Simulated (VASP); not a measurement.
# Ta3Ru (Cmmm) in VASP: further runs, part 2 of 2

VASP 6.6.1. The steps go on from the part before.

## 3. Single point, PBEsol (16.07 Å³/atom)

This run uses another cell than the first one, of 16.07 Å³/atom.

INCAR reads:

```
SYSTEM = Ta3Ru
ALGO     = Fast           ! electronic algorithm
EDIFF    = 1E-7           ! SCF threshold, eV
ENCUT    = 520            ! plane-wave cutoff, eV
GGA      = PS             ! functional
ISIF     = 2              ! what is computed and relaxed
ISMEAR   = 0              ! smearing method
LASPH    = .True.         ! aspherical terms in the spheres
LCHARG   = .False.        ! write CHGCAR
LREAL    = .False.        ! projectors in reciprocal space
LWAVE    = .False.        ! write WAVECAR
NBANDS   = 32             ! bands
NELM     = 60             ! most SCF steps
PREC     = Accurate       ! precision mode
SIGMA    = 0.1            ! smearing width, eV
```

KPOINTS reads:

```
k-points
0
Gamma
  16 16 6
  0 0 0
```

POSCAR reads:

```
Ta3Ru
1.0
    1.6134273278     -2.2922816180      0.0000000000
    1.6134273278      2.2922816180      0.0000000000
    0.0000000000      0.0000000000      8.6914486159
Ta Ru
3 1
Direct
    0.5000000000      0.5000000000      0.7629124997
    0.0000000000      0.0000000000      0.5000000000
    0.5000000000      0.5000000000      0.2370875003
    0.0000000000      0.0000000000      0.0000000000
```

Potentials or basis: VASP PAW PBE potentials, release 64 (Ta_pv, Ru_pv).

Launch:

```console
$ cat potpaw_PBE.64/Ta_pv/POTCAR potpaw_PBE.64/Ru_pv/POTCAR > POTCAR
$ mpirun -np 1 vasp_std > vasp.out
```

OUTCAR:

```text
SYSTEM = Ta3Ru
   EDIFF = 1E-7
   ENCUT = 520
   GGA = PS
   ISIF = 2
   ISMEAR = 0
   LASPH = .True.
   LREAL = .False.
   NELM = 60
   PREC = Accurate

 ion  position               nearest neighbor table
   1  0.500  0.500  0.763-   4 2.62   4 2.62   2 2.80   2 2.80   4 3.08   4 3.08   2 3.24   2 3.24

   2  0.000  0.000  0.500-   1 2.80   3 2.80   1 2.80   3 2.80   1 3.24   3 3.24   1 3.24   3 3.24

   3  0.500  0.500  0.237-   4 2.62   4 2.62   2 2.80   2 2.80   4 3.08   4 3.08   2 3.24   2 3.24

   4  0.000  0.000  0.000-   1 2.62   3 2.62   1 2.62   3 2.62   1 3.08   3 3.08   1 3.08   3 3.08

  LATTYP: Found a base centered orthorhombic cell.
 ALAT       =     3.2268546556
 B/A-ratio  =     1.4207529391
 C/A-ratio  =     2.6934738448

  Lattice vectors:

 A1 = (   1.6134273278,  -2.2922816180,   0.0000000000)
 A2 = (   1.6134273278,   2.2922816180,   0.0000000000)
 A3 = (   0.0000000000,   0.0000000000,   8.6914486159)

Analysis of symmetry for initial positions (statically):
=====================================================================
 Subroutine PRICEL returns:
 Original cell was already a primitive cell.

 Routine SETGRP: Setting up the symmetry group for a
 base centered orthorhombic supercell.

 Subroutine GETGRP returns: Found  8 space group operations
 (whereof  8 operations were pure point group operations)
 out of a pool of  8 trial point group operations.

The static configuration has the point symmetry D_2h.

Analysis of symmetry for dynamics (positions and initial velocities):
=====================================================================
 Subroutine PRICEL returns:
 Original cell was already a primitive cell.

 Routine SETGRP: Setting up the symmetry group for a
 base centered orthorhombic supercell.

 Subroutine GETGRP returns: Found  8 space group operations
 (whereof  8 operations were pure point group operations)
 out of a pool of  8 trial point group operations.

The dynamic configuration has the point symmetry D_2h.

 Subroutine INISYM returns: Found  8 space group operations
 (whereof  8 operations are pure point group operations),
 and found     1 'primitive' translations

----------------------------------------------------------------------------------------

                                     Primitive cell

  volume of cell :      64.2894

  direct lattice vectors                    reciprocal lattice vectors
     1.613427328 -2.292281618  0.000000000     0.309899300 -0.218123286  0.000000000
     1.613427328  2.292281618  0.000000000     0.309899300  0.218123286  0.000000000
     0.000000000  0.000000000  8.691448616     0.000000000  0.000000000  0.115055619

  length of vectors
     2.803159424  2.803159424  8.691448616     0.378966152  0.378966152  0.115055619

  position of ions in fractional coordinates (direct lattice)
     0.500000000  0.500000000  0.762912500
     0.000000000  0.000000000  0.500000000
     0.500000000  0.500000000  0.237087500
     0.000000000  0.000000000  0.000000000

  ion indices of the primitive-cell ions
[... 26 lines left out ...]

 Subroutine IBZKPT returns following result:
 ===========================================

 Found    292 irreducible k-points:

 Following reciprocal coordinates:
            Coordinates               Weight
  0.000000  0.000000  0.000000      1.000000
  0.062500 -0.000000  0.000000      4.000000
  0.125000 -0.000000  0.000000      4.000000
  0.187500 -0.000000  0.000000      4.000000
  0.250000 -0.000000  0.000000      4.000000
  0.312500 -0.000000  0.000000      4.000000
[... 16 lines left out ...]
 -0.125000  0.062500  0.000000      4.000000
 -0.062500  0.062500  0.000000      2.000000
 [... further k-points ...]
   k-points           NKPTS =    292   k-points in BZ     NKDIM =    292   number of bands    NBANDS=     32
   number of dos      NEDOS =    301   number of ions     NIONS =      4
   total plane-waves  NPLWV =  40320
   dimension x,y,z NGX =    24 NGY =   24 NGZ =   70
   dimension x,y,z NGXF=    48 NGYF=   48 NGZF=  140
   ions per type =               3   1
   NGX,Y,Z   is equivalent  to a cutoff of  14.23, 14.23, 13.39 a.u.
   NGXF,Y,Z  is equivalent  to a cutoff of  28.47, 28.47, 26.78 a.u.
 SYSTEM =  Ta3Ru
   PREC   = accura    normal or accurate (medium, high low for compatibility)
   ISTART =      0    job   : 0-new  1-cont  2-samecut
   ICHARG =      2    charge: 1-file 2-atom 10-const
   ISPIN  =      1    spin polarized calculation?
   LNONCOLLINEAR =      F non collinear calculations
   LSORBIT =      F    spin-orbit coupling
   LASPH  =      T    aspherical Exc in radial PAW
   ENCUT  =  520.0 eV  38.22 Ry    6.18 a.u.   5.21  5.21 16.16*2*pi/ulx,y,z
   NELM   =     60;   NELMIN=  2; NELMDL= -5     # of ELM steps
   EDIFF  = 0.1E-06   stopping-criterion for ELM
   LREAL  =      F    real-space projection
   EDIFFG = 0.1E-05   stopping-criterion for IOM
   NSW    =      0    number of steps for IOM
   IBRION =     -1    ionic relax: 0-MD 1-quasi-New 2-CG
   NFREE  =      0    steps in history (QN), initial steepest desc. (CG)
   ISIF   =      2    stress and relaxation
   ISYM   =      2    0-nonsym 1-usesym 2-fastsym
   POTIM  = 0.5000    time-step for ionic-motion
   TEBEG  =    0.0;   TEEND  =   0.0 temperature during run
   PSTRESS=    0.0 pullay stress
   NELECT =      47.0000    total number of electrons
   NUPDOWN=      -1.0000    fix difference up-down
   EMIN   =  10.00;   EMAX   =-10.00  energy-range for DOS
   EFERMI =   0.00;   METHOD = LEGACY
   ISMEAR =     0;   SIGMA  =   0.10  broadening in eV -4-tet -1-fermi 0-gaus
   EFERMI_NEDOS =   21; number of points for ismear=-14 and -15
   IALGO  =     68    algorithm
   IMIX   =      4    mixing-type and parameters
     AMIX     =   0.40;   BMIX     =  1.00
     AMIX_MAG =   1.60;   BMIX_MAG =  1.00
  volume/ion in A,a.u.               =      16.07       108.46
  Fermi-wavevector in a.u.,A,eV,Ry     =   1.474781  2.786932 29.592395  2.174980
  Thomas-Fermi vector in A             =   2.589511
   LORBIT       =      0    0 simple, 1 ext, 2 COOP (PROOUT), +10 PAW based schemes
   GGA     = PS    functional components
   LHFCALC =     F    Hartree Fock is set to
   AEXX    =    0.0000 exact exchange contribution
   IVDW    =     0    specifies the selected vdW correction
   LEPSILON=     F    determine dielectric tensor
   LRPA    =     F    only Hartree local field effects (RPA)
 non-spin polarized calculation
 RMM-DIIS sequential band-by-band and
 Gauss-broadening in eV      SIGMA  =   0.10
  energy-cutoff  :      520.00
  volume of cell :       64.29
 maximum number of plane-waves:      1752
 NGX is ok and might be reduce to    24
   NGX = 11   NGY = 11   NGZ = 33

 number of electron      46.9999999 magnetization

 Free energy of the ion-electron system (eV)
  ---------------------------------------------------
  ext. energy  EPLUGINS =         0.00000000
  ---------------------------------------------------
  free energy    TOTEN  =       -48.16051421 eV

  energy without entropy =      -48.14142851  energy(sigma->0) =      -48.15097136

 E-fermi :   7.5109     XC(G=0): -13.3131

 val. band max:        7.5103253365   @ k =   0.5000   0.4375   0.3333
 cond. band min:       7.5136383721   @ k =  -0.2500   0.0625   0.5000
 fundamental gap:      0.0033130355
 Fermi energy:         7.5108713892

 k-point     1 :       0.0000    0.0000    0.0000
  band No.  band energies     occupation
      1     -35.3954      2.00000
      2     -35.1625      2.00000
      3     -34.9392      2.00000
      4     -26.8079      2.00000
      5     -26.4943      2.00000
      6     -26.0049      2.00000
[... 829 lines left out ...]
     31      10.6055      0.00000
     32      11.0673      0.00000

 [... further k-points ...]

------------------------ aborting loop because EDIFF is reached ----------------------------------------

  FORCE on cell =-STRESS in cart. coord.  units (eV):
  Direction    XX          YY          ZZ          XY          YZ          ZX
  --------------------------------------------------------------------------------------
  -------------------------------------------------------------------------------------
  Total        3.1044987      3.0944147      3.1035661      0.0000000      0.0000000      0.0000000
  in kB       77.3682061     77.1168990     77.3449624      0.0000000      0.0000000      0.0000000
  external PRESSURE =      77.2766892 kB  Pullay stress =       0.0000000 kB

 VOLUME and BASIS-vectors are now :
 -----------------------------------------------------------------------------
  energy-cutoff  :      520.00
  volume of cell :       64.29
      direct lattice vectors                 reciprocal lattice vectors
     1.613427328 -2.292281618  0.000000000     0.309899300 -0.218123286  0.000000000
     1.613427328  2.292281618  0.000000000     0.309899300  0.218123286  0.000000000
     0.000000000  0.000000000  8.691448616     0.000000000  0.000000000  0.115055619

 POSITION                                       TOTAL-FORCE (eV/Angst)
 -----------------------------------------------------------------------------------
      1.61343      0.00000      6.63081        -0.000000      0.000000     -0.008056
      0.00000      0.00000      4.34572        -0.000000      0.000000      0.000000
      1.61343      0.00000      2.06063         0.000000      0.000000      0.008056
      0.00000      0.00000      0.00000        -0.000000      0.000000      0.000000
 -----------------------------------------------------------------------------------
    total drift:                                0.000000     -0.000000      0.000000

  FREE ENERGIE OF THE ION-ELECTRON SYSTEM (eV)
  ---------------------------------------------------
  free  energy   TOTEN  =       -48.1605142120 eV

  energy  without entropy=      -48.1414285078  energy(sigma->0) =      -48.15097136
```

Run time: 6.5 min. Hardware: 1 thread of Intel Xeon 6975P-C (Granite Rapids), shared host; peak memory 0.59 GiB.

Results:

```
Free energy            : -48.1605 eV
Pressure               : 7.7 GPa
Largest force          : 0.008 eV/Å
Band gap on the k mesh : zero (an odd number of electrons rules out a gap without spin polarisation)
```

Forces in eV/Å, atoms in the order of the input:
```
Ta   0.000  0.000 -0.008
Ta   0.000  0.000  0.000
Ta   0.000  0.000  0.008
Ru   0.000  0.000  0.000
```

Levels at points of the mesh, in eV from the Fermi level:
| k point | band 19 | band 20 | band 21 | band 22 | band 23 | band 24 | band 25 | band 26 | band 27 | band 28 |
| --- | --- | --- | --- | --- | --- | --- | --- | --- | --- | --- |
| (0.00, 0.00, 0.00) | -1.48 | -1.41 | -1.10 | -1.01 | -0.45 | -0.19 | 0.27 | 0.90 | 2.05 | 2.26 |
| (0.50, 0.00, 0.00) | -2.35 | -1.86 | -1.39 | -1.16 | 0.01 | 0.08 | 1.48 | 1.67 | 3.12 | 3.38 |
| (0.50, 0.50, 0.00) | -2.88 | -2.70 | -0.16 | -0.08 | 0.64 | 1.24 | 1.27 | 1.78 | 3.50 | 4.14 |
| (0.00, 0.00, 0.50) | -1.71 | -1.46 | -0.57 | -0.51 | -0.44 | 0.02 | 0.26 | 1.00 | 1.00 | 1.14 |
| (0.50, 0.00, 0.50) | -1.96 | -1.78 | -0.59 | -0.55 | -0.15 | 0.39 | 0.41 | 0.73 | 3.49 | 3.61 |
| (0.50, 0.50, 0.50) | -3.50 | -1.27 | -0.61 | -0.51 | 0.60 | 1.24 | 2.54 | 3.08 | 3.16 | 3.87 |

Caveat: the cell stands under pressure; the PAW data sets were made with another functional, which shifts forces and pressure a little; spin-orbit coupling is left out, which moves the levels of the heavy elements.
